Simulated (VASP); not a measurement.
# MoOs (P-6m2) in VASP: further runs

Runs on MoOs. Level: PBEsol. Tasks: relaxation of cell and atoms, single point.

Everything below comes from runs of VASP 6.6.1. Logs are shortened: lines on timing, memory, paths and dates and some standing lists are left out, and cuts for length are marked.

### 1 The crystal as given

It takes space group P-6m2 (No. 187, hexagonal). The conventional cell has a = 2.782 Å, b = 2.782 Å, c = 4.507 Å, α = 90.00°, β = 90.00°, γ = 120.00°. Mo (site symmetry -6m2) is surrounded by 6 Os at 2.77 Å and 6 Mo at 2.78 Å. Os (site symmetry -6m2) is surrounded by 6 Mo at 2.77 Å and 6 Os at 2.78 Å.

The cell comes from a database or a generator and needn't be the stable form of this composition.

### 2 Relaxation of cell and atoms, PBEsol, target pressure 10 GPa, at which the enthalpy is minimised

File INCAR:

```
SYSTEM = MoOs
PREC = Accurate
ENCUT = 600
EDIFF = 1E-6
ISMEAR = 1
SIGMA = 0.15
LREAL = .False.
LASPH = .True.
NELM = 100
ALGO = Normal
ISIF = 3
LWAVE = .False.
LCHARG = .False.
GGA = PS
IBRION = 2
NSW = 100
EDIFFG = -0.01
PSTRESS = 100.0
```

File KPOINTS:

```
Automatic mesh
0
Gamma
  14 14 8
  0 0 0
```

File POSCAR:

```
MoOs
1.0
    2.7817560000      0.0000000000      0.0000000000
   -1.3908780000      2.4090710000      0.0000000000
    0.0000000000      0.0000000000      4.5070550000
Mo Os
1 1
Direct
    0.6666666667      0.3333333333      0.5000000000
    0.3333333333      0.6666666667      0.0000000000
```

Potentials or basis: VASP PAW PBE potentials, release 64 (Mo_sv, Os).

Launch:

```sh
$ cat potpaw_PBE.64/Mo_sv/POTCAR potpaw_PBE.64/Os/POTCAR > POTCAR
$ mpirun -np 1 vasp_std > vasp.out
```

OUTCAR:

```text
SYSTEM = MoOs
   PREC = Accurate
   ENCUT = 600
   EDIFF = 1E-6
   ISMEAR = 1
   LREAL = .False.
   LASPH = .True.
   NELM = 100
   ISIF = 3
   GGA = PS
   IBRION = 2
   NSW = 100
   EDIFFG = -0.01
   PSTRESS = 100.0

 ion  position               nearest neighbor table
   1  0.667  0.333  0.500-   2 2.77   2 2.77   2 2.77   2 2.77   2 2.77   2 2.77
   2  0.333  0.667  0.000-   1 2.77   1 2.77   1 2.77   1 2.77   1 2.77   1 2.77

  LATTYP: Found a hexagonal cell.
 ALAT       =     2.7817560000
 C/A-ratio  =     1.6202193866

  Lattice vectors:

 A1 = (   2.7817560000,   0.0000000000,   0.0000000000)
 A2 = (  -1.3908780000,   2.4090710000,   0.0000000000)
 A3 = (   0.0000000000,   0.0000000000,   4.5070550000)

Analysis of symmetry for initial positions (statically):
=====================================================================
 Subroutine PRICEL returns:
 Original cell was already a primitive cell.

 Routine SETGRP: Setting up the symmetry group for a
 hexagonal supercell.

 Subroutine GETGRP returns: Found 12 space group operations
 (whereof 12 operations were pure point group operations)
 out of a pool of 24 trial point group operations.

The static configuration has the point symmetry D_3h.

Analysis of symmetry for dynamics (positions and initial velocities):
=====================================================================
 Subroutine PRICEL returns:
 Original cell was already a primitive cell.

 Routine SETGRP: Setting up the symmetry group for a
 hexagonal supercell.

 Subroutine GETGRP returns: Found 12 space group operations
 (whereof 12 operations were pure point group operations)
 out of a pool of 24 trial point group operations.

The dynamic configuration has the point symmetry D_3h.

 Subroutine INISYM returns: Found 12 space group operations
 (whereof 12 operations are pure point group operations),
 and found     1 'primitive' translations

----------------------------------------------------------------------------------------

                                     Primitive cell

  volume of cell :      30.2038

  direct lattice vectors                    reciprocal lattice vectors
     2.781756000  0.000000000  0.000000000     0.359485160  0.207548885  0.000000000
    -1.390878000  2.409071000  0.000000000     0.000000000  0.415097770  0.000000000
     0.000000000  0.000000000  4.507055000     0.000000000  0.000000000  0.221874373

  length of vectors
     2.781756000  2.781755686  4.507055000     0.415097723  0.415097770  0.221874373

  position of ions in fractional coordinates (direct lattice)
     0.666666667  0.333333333  0.500000000
[... 97 lines left out ...]
     AMIX     =   0.40;   BMIX     =  1.00
     AMIX_MAG =   1.60;   BMIX_MAG =  1.00
  volume/ion in A,a.u.               =      15.10       101.91
  Fermi-wavevector in a.u.,A,eV,Ry     =   1.472974  2.783518 29.519933  2.169654
  Thomas-Fermi vector in A             =   2.587924
   LORBIT       =      0    0 simple, 1 ext, 2 COOP (PROOUT), +10 PAW based schemes
   GGA     = PS    functional components
   LHFCALC =     F    Hartree Fock is set to
   AEXX    =    0.0000 exact exchange contribution
   IVDW    =     0    specifies the selected vdW correction
   LEPSILON=     F    determine dielectric tensor
   LRPA    =     F    only Hartree local field effects (RPA)
 conjugate gradient relaxation of ions
 non-spin polarized calculation
 Methfessel and Paxton  Order N= 1 SIGMA  =   0.15
  energy-cutoff  :      600.00
  volume of cell :       30.20
 maximum number of plane-waves:      1038
 NGX is ok and might be reduce to    24
   NGX = 11   NGY = 11   NGZ = 19

--------------------------------------- Ionic step        1  -------------------------------------------

 number of electron      22.0000001 magnetization

 Free energy of the ion-electron system (eV)
  ---------------------------------------------------
  ext. energy  EPLUGINS =         0.00000000
  ---------------------------------------------------
  free energy    TOTEN  =       -23.84061337 eV

  energy without entropy =      -23.84039605  energy(sigma->0) =      -23.84054093

------------------------ aborting loop because EDIFF is reached ----------------------------------------

  FORCE on cell =-STRESS in cart. coord.  units (eV):
  Direction    XX          YY          ZZ          XY          YZ          ZX
  --------------------------------------------------------------------------------------
  -------------------------------------------------------------------------------------
  Total       -1.9332176     -1.9332171     -2.3383295     -0.0000000      0.0000000      0.0000000
  in kB     -102.5486245   -102.5485935   -124.0380140     -0.0000000      0.0000000      0.0000000
  external PRESSURE =    -209.7117440 kB  Pullay stress =     100.0000000 kB
[... 215 lines left out ...]
--------------------------------------- Ionic step        7  -------------------------------------------

 number of electron      22.0000000 magnetization

 Free energy of the ion-electron system (eV)
  ---------------------------------------------------
  ext. energy  EPLUGINS =         0.00000000
  ---------------------------------------------------
  free energy    TOTEN  =       -23.85314918 eV

  energy without entropy =      -23.85270015  energy(sigma->0) =      -23.85299950

 E-fermi :  11.0796     XC(G=0): -14.0602

 val. band max:       11.0737030993   @ k =   0.3571   0.2857   0.2500
 cond. band min:      11.0845973505   @ k =   0.2857   0.0714   0.5000
 fundamental gap:      0.0108942512
 Fermi energy:        11.0795618001

 k-point     1 :       0.0000    0.0000    0.0000
  band No.  band energies     occupation
      1     -49.4817      2.00000
      2     -23.6911      2.00000
      3     -22.8267      2.00000
      4     -22.8267      2.00000
      5       1.9131      2.00000
      6       5.0878      2.00000
      7       8.8840      2.00000
      8       8.8840      2.00000
      9       9.4728      2.00000
     10      10.7148      2.00312
     11      10.7148      2.00312
     12      10.9212      2.05995
     13      10.9212      2.05995
     14      12.2933     -0.00000
[... 401 lines left out ...]
      2     -23.9170      2.00000
      3     -23.7027      2.00000
      4     -23.4734      2.00000
      5       5.7844      2.00000
      6       6.7738      2.00000
      7       7.3425      2.00000
      8       7.8158      2.00000
      9       8.5098      2.00000
     10       9.4758      2.00000
     11      11.1330      0.43770
     12      13.6780     -0.00000
     13      14.2228      0.00000
     14      14.3835      0.00000
     15      17.4100      0.00000

 [... further k-points ...]
[... 5 lines left out ...]
  --------------------------------------------------------------------------------------
  -------------------------------------------------------------------------------------
  Total        1.7729442      1.7729436      1.7748900      0.0000000      0.0000000      0.0000000
  in kB       99.9588154     99.9587847    100.0685236      0.0000000      0.0000000      0.0000000
  external PRESSURE =      -0.0046254 kB  Pullay stress =     100.0000000 kB
[... 21 lines left out ...]
  energy  without entropy=      -23.8527001487  energy(sigma->0) =      -23.85299950

  enthalpy is  TOTEN    =       -22.0794745186 eV   P V=        1.7736746580

 reached required accuracy - stopping structural energy minimisation
```

CONTCAR:

```text
MoOs
   1.00000000000000
     2.7284022330798492   -0.0000000000000000    0.0000000000000000
    -1.3642011165399246    2.3628652832015686   -0.0000000000000000
    -0.0000000000000000   -0.0000000000000000    4.4079553388444088
  Mo              Os
     1     1
Direct
     0.6666666667000030    0.3333333332999970    0.5000000000000000
     0.3333333332999970    0.6666666667000030    1.0000000000000000

  0.00000000E+00  0.00000000E+00  0.00000000E+00
  0.00000000E+00  0.00000000E+00  0.00000000E+00
```

Wall time 2.7 min (1 thread of AMD EPYC 9R14 (Zen 4), shared host); peak memory 0.19 GiB.

Results:

```yaml
Free_energy: -23.8531 eV
Relaxed_volume: 14.21 Å³/atom
Relaxed_cell: a = 2.728 Å, b = 2.728 Å, c = 4.408 Å, α = 90.00°, β = 90.00°, γ = 120.00°
Space_group_after_relaxing_to_0.05_Å: P-6m2 (No. 187)
Energy_change_on_relaxing_the_enthalpy_is_what_falls: -6.3 meV/atom
Ionic_steps: 7
Pressure_after_relaxing: 10.0 GPa
Band_gap_on_the_k_mesh: none (metal or under the smearing width)
```

The path:
```
step  energy change (eV)  largest force (eV/Å)  pressure (GPa)  volume (Å³)
   1              0.0000                0.0000          -10.97        30.20
   2              2.7844                0.0000          167.32        22.36
   3             -0.0230                0.0000            7.38        28.61
   4             -0.0156                0.0000            9.29        28.47
   5             -0.0124                0.0000           10.02        28.42
   6             -0.0126                0.0000           10.01        28.42
   7             -0.0125                0.0000           10.00        28.42
```

Final structure:
```cif
data_structure
_symmetry_space_group_name_H-M 'P 1'
_symmetry_Int_Tables_number 1
_cell_length_a 2.7284
_cell_length_b 2.7284
_cell_length_c 4.4080
_cell_angle_alpha 90.000
_cell_angle_beta 90.000
_cell_angle_gamma 120.000
_cell_volume 28.42
loop_
_atom_site_label
_atom_site_type_symbol
_atom_site_fract_x
_atom_site_fract_y
_atom_site_fract_z
_atom_site_occupancy
Mo1 Mo 0.66667 0.33333 0.50000 1
Os1 Os 0.33333 0.66667 0.00000 1
```

Caveat: the cell is relaxed towards a set pressure, so the enthalpy falls and the energy may rise; the PAW data sets were made with another functional, which shifts forces and pressure a little. The run has no spin-orbit coupling, so splittings on Os are missing.

### 3 Single point, PBEsol

This run uses another cell than the first one, of 14.18 Å³/atom, 0.939 times its volume.

File INCAR:

```
PREC = Accurate
ENCUT = 520
EDIFF = 1E-6
ISMEAR = 1
SIGMA = 0.15
LREAL = F
LASPH = T
NELM = 60
ALGO = Normal
ISIF = 2
LWAVE = F
LCHARG = F
GGA = PS
NBANDS = 18
```

File KPOINTS:

```
Automatic mesh
0
Gamma
  14 14 8
```

File POSCAR:

```
MoOs
1.0
    2.7265312674      0.0000000000      0.0000000000
   -1.3632656337      2.3612453418      0.0000000000
    0.0000000000      0.0000000000      4.4048472161
Mo Os
1 1
Direct
    0.6666666667      0.3333333333      0.5000000000
    0.3333333333      0.6666666667      0.0000000000
```

Potentials or basis: VASP PAW PBE potentials, release 64 (Mo_sv, Os).

Launch:

```sh
$ cat potpaw_PBE.64/Mo_sv/POTCAR potpaw_PBE.64/Os/POTCAR > POTCAR
$ mpirun -np 1 vasp_std > vasp.out
```

It took 21 s on 1 thread of Intel Xeon 6975P-C (Granite Rapids), shared host; peak memory 0.19 GiB.

Results (log left out):

| Quantity | Value |
| --- | --- |
| Free energy | -23.8476 eV |
| Pressure | 10.8 GPa |
| Band gap on the k mesh | none (metal or under the smearing width) |

Levels at points of the mesh, in eV from the Fermi level:
| k point | band 8 | band 9 | band 10 | band 11 | band 12 | band 13 | band 14 | band 15 |
| --- | --- | --- | --- | --- | --- | --- | --- | --- |
| (0.00, 0.00, 0.00) | -2.20 | -1.61 | -0.37 | -0.37 | -0.16 | -0.16 | 1.22 | 3.33 |
| (0.50, 0.00, 0.00) | -2.11 | -1.34 | -1.28 | -0.58 | 2.91 | 4.17 | 4.89 | 5.83 |
| (0.00, 0.00, 0.50) | -2.45 | -2.45 | -1.82 | -1.37 | -1.37 | 1.88 | 1.88 | 2.97 |
| (0.50, 0.00, 0.50) | -3.70 | -0.45 | 0.72 | 0.99 | 1.92 | 3.01 | 4.24 | 4.89 |

Caveat: the PAW data sets were made with another functional, which shifts forces and pressure a little. The run has no spin-orbit coupling, so splittings on Os are missing.

### 4 Single point, PBEsol

This run uses another cell than the first one, of 14.49 Å³/atom, 0.960 times its volume.

File INCAR:

```
SYSTEM = MoOs
PREC     = Accurate       ! precision mode
ENCUT    = 520            ! plane-wave cutoff, eV
EDIFF    = 1E-6           ! SCF threshold, eV
ISMEAR   = 1              ! smearing method
SIGMA    = 0.15           ! smearing width, eV
LREAL    = .False.        ! projectors in reciprocal space
LASPH    = .True.         ! aspherical terms in the spheres
NELM     = 100            ! most SCF steps
ALGO     = Normal         ! electronic algorithm
ISIF     = 2              ! what is computed and relaxed
LWAVE    = .False.        ! write WAVECAR
LCHARG   = .False.        ! write CHGCAR
GGA      = PS             ! functional
NBANDS   = 18             ! bands
```

File KPOINTS:

```
Automatic mesh
0
Gamma
  14 14 8
  0 0 0
```

File POSCAR:

```
MoOs
1.0
    2.7469590201      0.0000000000      0.0000000000
   -1.3734795100      2.3789362945      0.0000000000
    0.0000000000      0.0000000000      4.4348501116
Mo Os
1 1
Direct
    0.6666666667      0.3333333333      0.5000000000
    0.3333333333      0.6666666667      0.0000000000
```

Launch:

```sh
$ cat potpaw_PBE.64/Mo_sv/POTCAR potpaw_PBE.64/Os/POTCAR > POTCAR
$ mpirun -np 1 vasp_std > vasp.out
```

It took 23 s on 1 thread of Intel Xeon 6975P-C (Granite Rapids), shared host; peak memory 0.18 GiB.

It converged, with:

```yaml
Free_energy: -23.8737 eV
Pressure: 2.6 GPa
Band_gap_on_the_k_mesh: none (metal or under the smearing width)
```

Levels at points of the mesh, in eV from the Fermi level:
| k point | band 8 | band 9 | band 10 | band 11 | band 12 | band 13 | band 14 | band 15 |
| --- | --- | --- | --- | --- | --- | --- | --- | --- |
| (0.00, 0.00, 0.00) | -2.13 | -1.55 | -0.34 | -0.34 | -0.15 | -0.15 | 1.17 | 3.24 |
| (0.50, 0.00, 0.00) | -2.04 | -1.34 | -1.24 | -0.56 | 2.80 | 4.05 | 4.74 | 5.65 |
| (0.00, 0.00, 0.50) | -2.37 | -2.37 | -1.76 | -1.32 | -1.32 | 1.82 | 1.82 | 2.89 |
| (0.50, 0.00, 0.50) | -3.58 | -0.43 | 0.69 | 0.98 | 1.85 | 2.90 | 4.12 | 4.74 |

Caveat: the PAW data sets were made with another functional, which shifts forces and pressure a little. The run has no spin-orbit coupling, so splittings on Os are missing.

(Continued in part 2 of 2.)
